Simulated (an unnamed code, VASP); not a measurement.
# PtSe2 (Sudovikovite): VASP beside the unnamed code, part 2 of 2

Aim: how closely do two programs agree when they are given the same cell, functional and k mesh? The structure shown is the start of the unnamed-code relaxation below; VASP solves that cell, so the two are compared at the walk's first step.

VASP 6.6.1 and the unnamed code.

So far. Step 3 (VASP: single point, PBE with D3(BJ), start cell, pair 1): The run ends at a pressure of -3.89 GPa, with forces up to 0.77 eV/Å.

**6. VASP: single point, PBE with D3(BJ), start cell, pair 2**

Level of this step: PBE with D3(BJ); plane waves and PAW (Se, Pt) (VASP).

The same cell, functional, mesh and smearing now go to VASP, with its own data sets.

The input, INCAR:

```
SYSTEM = PtSe2
PREC = Accurate
ENCUT = 400
EDIFF = 1E-06
NELM = 120
ISMEAR = 1
SIGMA = 0.2
LREAL = .FALSE.
ALGO = Normal
GGA = PE
IVDW = 12
NBANDS = 17
LASPH = .TRUE.
LORBIT = 11
LWAVE = .FALSE.
LCHARG = .FALSE.
ISIF = 2
GGA_COMPAT = .FALSE.
KPAR = 2
```

The input, POSCAR:

```
PtSe2
1.0
    3.7968450000      0.0000000000      0.0000000000
   -1.8984230000      3.2881640000      0.0000000000
    0.0000000000      0.0000000000      4.8502610000
Se Pt
2 1
Direct
    0.3333335225      0.6666668694      0.2656428180
    0.6666668929      0.3333334347      0.7343571820
    0.0000000000      0.0000000000      0.0000000000
```

The input, KPOINTS:

```
Automatic mesh
0
Gamma
15 15 10
0 0 0
```

Potentials, in the order of the species: Se and Pt (PBE family, release 64).

On the command line:

```bash
$ mpirun -np 2 vasp_std
```

Numbers of over 12 decimals in the logs are rounded to 6 here.

Log:

```text
[... set-up lines as in an earlier step ...]
 entering main loop
       N       E                     dE             d eps       ncg     rms          rms(c)
DAV:   1     0.914509009317E+02    0.91451E+02   -0.87053E+03  8380   0.914E+02
DAV:   2    -0.111850917862E+02   -0.10264E+03   -0.99728E+02 10281   0.195E+02
DAV:   3    -0.149169061990E+02   -0.37318E+01   -0.37104E+01  9537   0.383E+01
DAV:   4    -0.149421461998E+02   -0.25240E-01   -0.25232E-01 10600   0.348E+00
[...]
DAV:  10    -0.142146027554E+02   -0.12561E-03   -0.13218E-03  9506   0.223E-01    0.364E-02
DAV:  11    -0.142146071915E+02   -0.44360E-05   -0.45800E-05 10614   0.565E-02    0.252E-02
DAV:  12    -0.142146080651E+02   -0.87362E-06   -0.65646E-06  8756   0.187E-02
   1 F= -.15656456E+02 E0= -.15656773E+02  d E =0.951604E-03
```

Parts of OUTCAR (step 6):

```text
 Edisp (eV)   -1.44185

  Total      -1.03427    -1.03427    -0.72981     0.00000    -0.00000    -0.00000
  in kB     -27.36548   -27.36548   -19.30984     0.00000    -0.00000    -0.00000
  external pressure =      -24.68 kB  Pullay stress =        0.00 kB

 POSITION                                       TOTAL-FORCE (eV/Angst)
 -----------------------------------------------------------------------------------
      0.00000      2.19211      1.28844         0.000000      0.000000     -0.188671
      1.89842      1.09605      3.56182        -0.000000      0.000000      0.188671
      0.00000      0.00000      0.00000         0.000000      0.000000      0.000000
 -----------------------------------------------------------------------------------
    total drift:                               -0.000314     -0.000314     -0.000000

  FREE ENERGIE OF THE ION-ELECTRON SYSTEM (eV)
  ---------------------------------------------------
  free  energy   TOTEN  =       -15.6564561710 eV

  energy  without entropy=      -15.6574077753  energy(sigma->0) =      -15.65677337

[... 1 part as in an earlier step ...]

[... 2 further parts left out ...]
[key lines of the parts left out:]
E-fermi :   6.4252
```

The run ends at a pressure of -2.47 GPa, with forces up to 0.19 eV/Å.

**7. Side by side**

What differs besides the data sets and the points named for the pairs above, as far as they apply: the data sets hold 50 valence electrons in the unnamed code (on its PAW soft_1 files) and 22 in VASP. Total energies have different zeros and are not compared.

Forces (eV/Å; atoms numbered as in POSCAR):

```csv
atom,"unnamed code x, y, z","VASP x, y, z"
Se1,"0.000, 0.000, -0.194","0.000, 0.000, -0.189"
Se2,"0.000, 0.000, 0.194","0.000, 0.000, 0.189"
Pt3,"0.000, 0.000, 0.000","0.000, 0.000, 0.000"
```

The forces differ by 2.6 meV/Å r.m.s., which is 2.9 % of the r.m.s. force of 0.089 eV/Å (both taken over all components).

**8. The unnamed code: relaxation, PBE with D3(BJ)**

The two programs are compared at the cell with which this relaxation starts, whose forces are those of its first step. The cell compared in this pair holds 61.74 Å³, against 60.55 Å³ for the pair before.

The structure compared here is the start of the unnamed-code relaxation; VASP solves that cell, so the two are compared at the walk's first step.

The input, input.yaml:

```yaml
crystal:
  lattice:
    - [3.8019867513, 0.0, 0.0]
    - [-1.9009933757, 3.2926171115, 0.0]
    - [0.0, 0.0, 4.9319978673]
  atoms:
    - { symbol: Se, position: [0.3333333333, 0.6666666667, 0.2617584696] }
    - { symbol: Se, position: [0.6666666667, 0.3333333333, 0.7382415304] }
    - { symbol: Pt, position: [0.0, 0.0, 0.0] }
kpoints:
  mp_grid: { grid: [15, 15, 10] }
hamiltonian:
  xc: pbe
  dispersion: d3bj
  pseudopotentials: { kind: paw, paw: { folder: soft_1 } }
scf:
  occupations: { method: methfessel_paxton, width: 0.2 }
output:
  forces: true
  stress: true
  eigenvalues: true
relax:
  adjacent_minimum: "off"
  f_tol: 0.001
  max_steps: 60
  cell: { stress_tol: 0.01, fix: [volume] }
```

On the command line:

```bash
$ dft run input.yaml --threads 4 --pin off --max-ram 10240MiB --backend cpu --events-out ev --progress --plain --runs-dir out
```

Log:

```text
[...]
Crystal: 3 atoms, lattice volume = 61.741 Å³
Basis set: ecut = 420 eV, 1229 PW (Γ), exchange–correlation on 54×54×72 points (8 copies of the dense FFT grid, shifted against one another)
Bands: 30, of which v1, the nominal top of the filled ones, is band 25 counted from 1 (24 counted from 0)
Symmetry: 12 space group operations
[...]
k-points: 238 of 2250
[...]
--- Relaxed structure (5 steps of the walk, 5 accepted, 1 SCFs on fresh bases) ---
[...]
cell:  # Å, volume = 61.7411 Å³
    - [3.780742, 2.8706096395334985e-11, 2.7388562554736846e-18]
    - [-1.890371, 3.274219, -1.3694281277368516e-18]
    - [3.5528880278640935e-18, 0, 4.987581]
  atoms:
    - { symbol: Se, position: [0.333333, 0.666667, 0.257705] }
    - { symbol: Se, position: [0.666667, 0.333333, 0.742295] }
    - { symbol: Pt, position: [0, 0, 0] }
[key lines of the parts left out:]
SCF converged after 8 iterations
Free energy (F): -23465.431421 eV
Fermi energy:    12.607246 eV
P = ⅓ Tr σ = -1.7478 GPa (-17.478 kbar)
```

Run time: 39 s. Hardware: 4 threads of Intel Xeon at 2.70GHz, shared host; peak memory 0.68 GiB.

**9. VASP: single point, PBE with D3(BJ), start cell, pair 3**

The same cell, functional, mesh and smearing now go to VASP, with its own data sets.

INCAR is that of step 6.

The input, POSCAR:

```
PtSe2
1.0
    3.8019870000      0.0000000000      0.0000000000
   -1.9009930000      3.2926170000      0.0000000000
    0.0000000000      0.0000000000      4.9319980000
Se Pt
2 1
Direct
    0.3333332457      0.6666666667      0.2617584192
    0.6666664913      0.3333333333      0.7382415808
    0.0000000000      0.0000000000      0.0000000000
```

KPOINTS is that of step 6.

On the command line:

```bash
$ mpirun -np 2 vasp_std
```

Log:

```text
[... set-up lines as in an earlier step ...]
 entering main loop
       N       E                     dE             d eps       ncg     rms          rms(c)
DAV:   1     0.922853390269E+02    0.92285E+02   -0.87082E+03  8412   0.911E+02
DAV:   2    -0.110820178656E+02   -0.10337E+03   -0.10036E+03 10254   0.196E+02
DAV:   3    -0.149489502345E+02   -0.38669E+01   -0.38437E+01  9677   0.387E+01
DAV:   4    -0.149763737999E+02   -0.27424E-01   -0.27413E-01 10495   0.356E+00
[...]
DAV:  11    -0.142331433370E+02   -0.46931E-05   -0.46397E-05 10530   0.577E-02    0.250E-02
DAV:  12    -0.142331445170E+02   -0.11800E-05   -0.75463E-06  8744   0.198E-02    0.448E-03
DAV:  13    -0.142331446918E+02   -0.17479E-06   -0.85502E-07  7944   0.567E-03
   1 F= -.15645667E+02 E0= -.15645967E+02  d E =0.899029E-03
```

OUTCAR, selected parts (step 9):

```text
 Edisp (eV)   -1.41252

  Total      -1.37306    -1.37306    -1.07384    -0.00000     0.00000     0.00000
  in kB     -35.63089   -35.63088   -27.86609    -0.00001     0.00000     0.00000
  external pressure =      -33.04 kB  Pullay stress =        0.00 kB

 POSITION                                       TOTAL-FORCE (eV/Angst)
 -----------------------------------------------------------------------------------
      0.00000      2.19508      1.29099         0.000000      0.000000     -0.188816
      1.90099      1.09754      3.64101        -0.000000      0.000000      0.188816
      0.00000      0.00000      0.00000         0.000000      0.000000      0.000000
 -----------------------------------------------------------------------------------
    total drift:                                0.000316     -0.000000     -0.000000

  FREE ENERGIE OF THE ION-ELECTRON SYSTEM (eV)
  ---------------------------------------------------
  free  energy   TOTEN  =       -15.6456670419 eV

  energy  without entropy=      -15.6465660705  energy(sigma->0) =      -15.64596672

[... 1 part as in an earlier step ...]

[... 2 further parts left out ...]
[key lines of the parts left out:]
E-fermi :   6.2002
```

The run ends at a pressure of -3.30 GPa, with forces up to 0.19 eV/Å.

**10. Comparison**

What differs besides the data sets and the points named for the pairs above, as far as they apply: the data sets hold 50 valence electrons in the unnamed code (on its PAW soft_1 files) and 22 in VASP. Total energies have different zeros and are not compared.

Forces (eV/Å; atoms numbered as in POSCAR):

```csv
atom,"unnamed code x, y, z","VASP x, y, z"
Se1,"0.000, 0.000, -0.193","0.000, 0.000, -0.189"
Se2,"0.000, 0.000, 0.193","0.000, 0.000, 0.189"
Pt3,"0.000, 0.000, 0.000","0.000, 0.000, 0.000"
```

The forces differ by 2.2 meV/Å r.m.s., which is 2.4 % of the r.m.s. force of 0.089 eV/Å (both taken over all components).

**11. Results**

| Quantity | Value |
| --- | --- |
| r.m.s. force difference (single point, PBE with D3(BJ), start cell, pair 1) | 0.74 % of the r.m.s. force |
| r.m.s. force difference (single point, PBE with D3(BJ), start cell, pair 2) | 2.6 meV/Å |
| r.m.s. force difference (single point, PBE with D3(BJ), start cell, pair 3) | 2.2 meV/Å |

**Reading.** The r.m.s. force difference is 0.74 % of the r.m.s. force (single point, PBE with D3(BJ), start cell, pair 1), within the 3 % picked in this series as the mark of a large difference. The data sets hold unlike numbers of valence electrons (50 in the unnamed code and 22 in VASP), so part of the differences may come from the potentials. 5 further pairs of this series are not shown here. Such differences can come from data sets, numerical settings and the points named under the comparisons, not from the functional's error against experiment.

[Lines on the potential files, build, host, timing and source positions are cut from VASP's logs without a mark.]

[Logs are printed without paths, hosts, clocks, repeated set-up lines and the standing remarks that a program may print on its own settings, such as how far it seeks lower states.]

[Hosts, paths, dates, database ids (printed as entryN), source tags and the programs' standing remarks are cut or masked in the printed files.]

[VASP runs that did not converge can be left out without a line of their own.]
